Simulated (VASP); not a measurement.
# NbW (Cmmm) in VASP: notebook

NbW is run at these levels: PBEsol; tasks: single point.

Everything below comes from runs of VASP 6.6.1. Logs are shortened: lines on timing, memory, paths and dates and some standing lists are left out, and cuts for length are marked.

## Step 1: The cell of the first run

The structure is orthorhombic, space group Cmmm (No. 65). The conventional cell has a = 3.235 Å, b = 4.547 Å, c = 4.598 Å, α = 90.00°, β = 90.00°, γ = 90.00°. Nb (site symmetry mmm) has 6 Nb at 2.79 to 3.23 Å and 8 W at 2.81 to 3.23 Å within 3.7 Å. Within 3.7 Å of W (site symmetry mmm) lie 6 W at 2.79 to 3.23 Å and 8 Nb at 2.81 to 3.23 Å.

## Step 2: Single point, PBEsol

Input file INCAR:

```
PREC = Accurate
ENCUT = 500
EDIFF = 1E-6
ISMEAR = -1
SIGMA = 0.1
LREAL = False
LASPH = True
NELM = 120
ALGO = Normal
ISIF = 2
LWAVE = False
LCHARG = True
GGA = PS
LELF = True
LVHAR = True
NBANDS = 20
GGA_COMPAT = False
```

Input file KPOINTS:

```
regular mesh
0
Gamma
  3 3 2
```

Input file POSCAR:

```
NbW
1.0
    1.6174290000     -2.2736270000      0.0000000000
    1.6174290000      2.2736270000      0.0000000000
    0.0000000000      0.0000000000      4.5984950000
Nb W
1 1
Direct
    0.0000000000      0.0000000000      0.0000000000
    0.5000000000      0.5000000000      0.5000000000
```

Potentials or basis: VASP PAW PBE potentials, release 64 (Nb_sv, W_sv).

Launch:

```sh
$ cat potpaw_PBE.64/Nb_sv/POTCAR potpaw_PBE.64/W_sv/POTCAR > POTCAR
$ mpirun -np 1 vasp_std > vasp.out
```

OUTCAR:

```text
PREC = Accurate
   ENCUT = 500
   EDIFF = 1E-6
   ISMEAR = -1
   LREAL = False
   LASPH = True
   NELM = 120
   ISIF = 2
   GGA = PS

 ion  position               nearest neighbor table
   1  0.000  0.000  0.000-   2 2.81   2 2.81   2 2.81   2 2.81   2 3.23   2 3.23   2 3.23   2 3.23

   2  0.500  0.500  0.500-   1 2.81   1 2.81   1 2.81   1 2.81   1 3.23   1 3.23   1 3.23   1 3.23

  LATTYP: Found a base centered orthorhombic cell.
 ALAT       =     3.2348580000
 B/A-ratio  =     1.4057043617
 C/A-ratio  =     1.4215446242

  Lattice vectors:

 A1 = (   1.6174290000,  -2.2736270000,   0.0000000000)
 A2 = (   1.6174290000,   2.2736270000,   0.0000000000)
 A3 = (   0.0000000000,   0.0000000000,   4.5984950000)

Analysis of symmetry for initial positions (statically):
=====================================================================
 Subroutine PRICEL returns:
 Original cell was already a primitive cell.

 Routine SETGRP: Setting up the symmetry group for a
 base centered orthorhombic supercell.

 Subroutine GETGRP returns: Found  8 space group operations
 (whereof  8 operations were pure point group operations)
 out of a pool of  8 trial point group operations.

The static configuration has the point symmetry D_2h.

Analysis of symmetry for dynamics (positions and initial velocities):
=====================================================================
 Subroutine PRICEL returns:
 Original cell was already a primitive cell.

 Routine SETGRP: Setting up the symmetry group for a
 base centered orthorhombic supercell.

 Subroutine GETGRP returns: Found  8 space group operations
 (whereof  8 operations were pure point group operations)
 out of a pool of  8 trial point group operations.

The dynamic configuration has the point symmetry D_2h.

 Subroutine INISYM returns: Found  8 space group operations
 (whereof  8 operations are pure point group operations),
 and found     1 'primitive' translations

----------------------------------------------------------------------------------------

                                     Primitive cell

  volume of cell :      33.8213

  direct lattice vectors                    reciprocal lattice vectors
     1.617429000 -2.273627000  0.000000000     0.309132580 -0.219912941  0.000000000
     1.617429000  2.273627000  0.000000000     0.309132580  0.219912941  0.000000000
     0.000000000  0.000000000  4.598495000     0.000000000  0.000000000  0.217462452

  length of vectors
     2.790243055  2.790243055  4.598495000     0.379374029  0.379374029  0.217462452

  position of ions in fractional coordinates (direct lattice)
     0.000000000  0.000000000  0.000000000
     0.500000000  0.500000000  0.500000000

  ion indices of the primitive-cell ions
   primitive index   ion index
                 1           1
                 2           2

----------------------------------------------------------------------------------------

 KPOINTS: regular mesh

Automatic generation of k-mesh.
 Grid dimensions read from file:
 generate k-points for:    3    3    2

 Generating k-lattice:

  Cartesian coordinates                     Fractional coordinates (reciprocal lattice)
     0.103044193 -0.073304314  0.000000000     0.333333333  0.000000000  0.000000000
     0.103044193  0.073304314  0.000000000     0.000000000  0.333333333  0.000000000
     0.000000000  0.000000000  0.108731226     0.000000000  0.000000000  0.500000000

  Length of vectors
     0.126458010  0.126458010  0.108731226

  Shift w.r.t. Gamma in fractional coordinates (k-lattice)
     0.000000000  0.000000000  0.000000000

 Subroutine IBZKPT returns following result:
 ===========================================

 Found      8 irreducible k-points:

 Following reciprocal coordinates:
            Coordinates               Weight
  0.000000  0.000000  0.000000      1.000000
  0.333333  0.000000  0.000000      4.000000
  0.333333  0.333333  0.000000      2.000000
 -0.333333  0.333333  0.000000      2.000000
  0.000000  0.000000  0.500000      1.000000
  0.333333  0.000000  0.500000      4.000000
  0.333333  0.333333  0.500000      2.000000
 -0.333333  0.333333  0.500000      2.000000
   k-points           NKPTS =      8   k-points in BZ     NKDIM =      8   number of bands    NBANDS=     20
   number of dos      NEDOS =    301   number of ions     NIONS =      2
   total plane-waves  NPLWV =  14400
   dimension x,y,z NGX =    20 NGY =   20 NGZ =   36
   dimension x,y,z NGXF=    40 NGYF=   40 NGZF=   72
   ions per type =               1   1
   NGX,Y,Z   is equivalent  to a cutoff of  11.92, 11.92, 13.01 a.u.
   NGXF,Y,Z  is equivalent  to a cutoff of  23.83, 23.83, 26.03 a.u.
 SYSTEM =  unknown system
   PREC   = accura    normal or accurate (medium, high low for compatibility)
   ISTART =      0    job   : 0-new  1-cont  2-samecut
   ICHARG =      2    charge: 1-file 2-atom 10-const
   ISPIN  =      1    spin polarized calculation?
   LNONCOLLINEAR =      F non collinear calculations
   LSORBIT =      F    spin-orbit coupling
   LASPH  =      T    aspherical Exc in radial PAW
   ENCUT  =  500.0 eV  36.75 Ry    6.06 a.u.   5.09  5.09  8.38*2*pi/ulx,y,z
   NELM   =    120;   NELMIN=  2; NELMDL= -5     # of ELM steps
   EDIFF  = 0.1E-05   stopping-criterion for ELM
   LREAL  =      F    real-space projection
   EDIFFG = 0.1E-04   stopping-criterion for IOM
   NSW    =      0    number of steps for IOM
   IBRION =     -1    ionic relax: 0-MD 1-quasi-New 2-CG
   NFREE  =      0    steps in history (QN), initial steepest desc. (CG)
   ISIF   =      2    stress and relaxation
   ISYM   =      2    0-nonsym 1-usesym 2-fastsym
   POTIM  = 0.5000    time-step for ionic-motion
   TEBEG  =    0.0;   TEEND  =   0.0 temperature during run
   PSTRESS=    0.0 pullay stress
   NELECT =      27.0000    total number of electrons
   NUPDOWN=      -1.0000    fix difference up-down
   EMIN   =  10.00;   EMAX   =-10.00  energy-range for DOS
   EFERMI =   0.00;   METHOD = LEGACY
   ISMEAR =    -1;   SIGMA  =   0.10  broadening in eV -4-tet -1-fermi 0-gaus
   EFERMI_NEDOS =   21; number of points for ismear=-14 and -15
   IALGO  =     38    algorithm
   IMIX   =      4    mixing-type and parameters
     AMIX     =   0.40;   BMIX     =  1.00
     AMIX_MAG =   1.60;   BMIX_MAG =  1.00
  volume/ion in A,a.u.               =      16.91       114.12
  Fermi-wavevector in a.u.,A,eV,Ry     =   1.518679  2.869887 31.380292  2.306386
  Thomas-Fermi vector in A             =   2.627767
   LORBIT       =      0    0 simple, 1 ext, 2 COOP (PROOUT), +10 PAW based schemes
   GGA     = PS    functional components
   LHFCALC =     F    Hartree Fock is set to
   AEXX    =    0.0000 exact exchange contribution
   IVDW    =     0    specifies the selected vdW correction
   LEPSILON=     F    determine dielectric tensor
   LRPA    =     F    only Hartree local field effects (RPA)
 non-spin polarized calculation
  energy-cutoff  :      500.00
  volume of cell :       33.82
 maximum number of plane-waves:       868
   NGX = 11   NGY = 11   NGZ = 17

 number of electron      26.9999998 magnetization

 Free energy of the ion-electron system (eV)
  ---------------------------------------------------
  ext. energy  EPLUGINS =         0.00000000
  ---------------------------------------------------
  free energy    TOTEN  =       -25.06670680 eV

  energy without entropy =      -25.01331572  energy(sigma->0) =      -25.04001126

 E-fermi :  11.2886     XC(G=0): -13.1883

 val. band max:       11.2718810689   @ k =  -0.3333   0.3333   0.5000
 cond. band min:      11.3080131886   @ k =   0.3333   0.0000   0.5000
 fundamental gap:      0.0361321197
 Fermi energy:        11.2886125693

 k-point     1 :       0.0000    0.0000    0.0000
  band No.  band energies     occupation
      1     -62.6456      2.00000
      2     -43.4044      2.00000
      3     -26.9287      2.00000
      4     -26.4839      2.00000
      5     -26.3650      2.00000
      6     -19.4631      2.00000
[... 12 lines left out ...]
     19      14.8840      0.00000
     20      17.3464      0.00000

 k-point     2 :       0.3333    0.0000    0.0000
  band No.  band energies     occupation
      1     -62.6059      2.00000
      2     -43.2825      2.00000
      3     -27.0230      2.00000
      4     -26.8290      2.00000
      5     -26.4382      2.00000
      6     -19.7965      2.00000
[... 12 lines left out ...]
     19      14.7181      0.00000
     20      20.2134      0.00000

 k-point     3 :       0.3333    0.3333    0.0000
  band No.  band energies     occupation
      1     -62.5710      2.00000
      2     -43.1776      2.00000
      3     -27.0539      2.00000
      4     -26.9056      2.00000
      5     -26.7599      2.00000
      6     -19.7727      2.00000
[... 12 lines left out ...]
     19      15.7824      0.00000
     20      20.2497      0.00000

 k-point     4 :      -0.3333    0.3333    0.0000
  band No.  band energies     occupation
      1     -62.5759      2.00000
      2     -43.1969      2.00000
      3     -27.0656      2.00000
      4     -26.7898      2.00000
      5     -26.7785      2.00000
      6     -19.7907      2.00000
[... 12 lines left out ...]
     19      16.6428      0.00000
     20      19.4674      0.00000

 k-point     5 :       0.0000    0.0000    0.5000
  band No.  band energies     occupation
      1     -62.6455      2.00000
      2     -43.4068      2.00000
      3     -26.8858      2.00000
      4     -26.4810      2.00000
      5     -26.3649      2.00000
      6     -19.5603      2.00000
[... 12 lines left out ...]
     19      13.7538      0.00000
     20      14.4585      0.00000

 k-point     6 :       0.3333    0.0000    0.5000
  band No.  band energies     occupation
      1     -62.6059      2.00000
      2     -43.2827      2.00000
      3     -27.0349      2.00000
      4     -26.8320      2.00000
      5     -26.4412      2.00000
      6     -19.7663      2.00000
[... 12 lines left out ...]
     19      16.1963      0.00000
     20      16.1979      0.00000

 k-point     7 :       0.3333    0.3333    0.5000
  band No.  band energies     occupation
      1     -62.5710      2.00000
      2     -43.1773      2.00000
      3     -27.0521      2.00000
      4     -26.9189      2.00000
      5     -26.7711      2.00000
      6     -19.7787      2.00000
[... 12 lines left out ...]
     19      19.7117      0.00000
     20      21.0928      0.00000

 k-point     8 :      -0.3333    0.3333    0.5000
  band No.  band energies     occupation
      1     -62.5758      2.00000
      2     -43.1982      2.00000
      3     -27.0651      2.00000
      4     -26.7747      2.00000
      5     -26.7671      2.00000
      6     -19.7934      2.00000
[... 12 lines left out ...]
     19      15.1482      0.00000
     20      16.1467      0.00000

------------------------ aborting loop because EDIFF is reached ----------------------------------------

  FORCE on cell =-STRESS in cart. coord.  units (eV):
  Direction    XX          YY          ZZ          XY          YZ          ZX
  --------------------------------------------------------------------------------------
  -------------------------------------------------------------------------------------
  Total       -1.1494340     -2.6852574     -0.3602917      0.0000000      0.0000000      0.0000000
  in kB      -54.4508246   -127.2056321    -17.0676853      0.0000000      0.0000000      0.0000000
  external PRESSURE =     -66.2413807 kB  Pullay stress =       0.0000000 kB

 VOLUME and BASIS-vectors are now :
 -----------------------------------------------------------------------------
  energy-cutoff  :      500.00
  volume of cell :       33.82
      direct lattice vectors                 reciprocal lattice vectors
     1.617429000 -2.273627000  0.000000000     0.309132580 -0.219912941  0.000000000
     1.617429000  2.273627000  0.000000000     0.309132580  0.219912941  0.000000000
     0.000000000  0.000000000  4.598495000     0.000000000  0.000000000  0.217462452

 POSITION                                       TOTAL-FORCE (eV/Angst)
 -----------------------------------------------------------------------------------
      0.00000      0.00000      0.00000        -0.000000     -0.000000      0.000000
      1.61743      0.00000      2.29925         0.000000      0.000000      0.000000
 -----------------------------------------------------------------------------------
    total drift:                                0.000000      0.000000      0.000000

  FREE ENERGIE OF THE ION-ELECTRON SYSTEM (eV)
  ---------------------------------------------------
  free  energy   TOTEN  =       -25.0667068037 eV

  energy  without entropy=      -25.0133157212  energy(sigma->0) =      -25.04001126
```

It took 9.3 s on 1 thread of AMD EPYC 7R43 (Zen 3), shared host; peak memory 0.1 GiB.

Results:

* Free energy: -25.0667 eV
* Pressure: -6.6 GPa

Caveat: the k points lie up to 0.79 Å⁻¹ apart; the PAW data sets were made with another functional, which shifts forces and pressure a little; spin-orbit coupling is left out, which moves the levels of the heavy elements.

(Part 1 of 2 ends here.)
